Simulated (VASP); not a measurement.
CuPd, 2 atoms in the cell. Symmetry: Pm-3m, No. 221, cubic system. The conventional cell has a = 2.980 Å, b = 2.980 Å, c = 2.980 Å, α = 90.00°, β = 90.00°, γ = 90.00°. Around Cu (site symmetry m-3m) lie 8 Pd at 2.58 Å. Pd (site symmetry m-3m) is surrounded by 8 Cu at 2.58 Å. The cell comes from a database or a generator and needn't be the stable form of this composition.

| Item | Value |
| --- | --- |
| Program | VASP 6.6.1 |
| Task | single point |
| Functional | PBE |
| Dispersion | D3(BJ) |
| Potentials or basis | VASP PAW PBE potentials, release 64 (Cu, Pd) |
| Cutoff | 520 eV |
| k mesh | 6 × 6 × 6 |
| Occupations | gaussian, width 0.1 eV |
| Spin | no spin polarisation |
| Dipole correction | no |
| Further INCAR settings | ALGO = Normal; EDIFF = 1e-07; NBANDS = 18 |

Potentials or basis: VASP PAW PBE potentials, release 64 (Cu, Pd).

Launch:

```bash
$ cat potpaw_PBE.64/Cu/POTCAR potpaw_PBE.64/Pd/POTCAR > POTCAR
$ mpirun -np 1 vasp_std > vasp.out
```

Hardware: 1 thread of Intel(R) Xeon(R) 6975P-C (Granite Rapids) (shared host).

Q: Estimate the wall time of this run.

A: Wall time 4.5 s on 1 thread of Intel(R) Xeon(R) 6975P-C (Granite Rapids) (shared host), peak memory 0.15 GiB. Counts: scf iterations 15, k points 20.
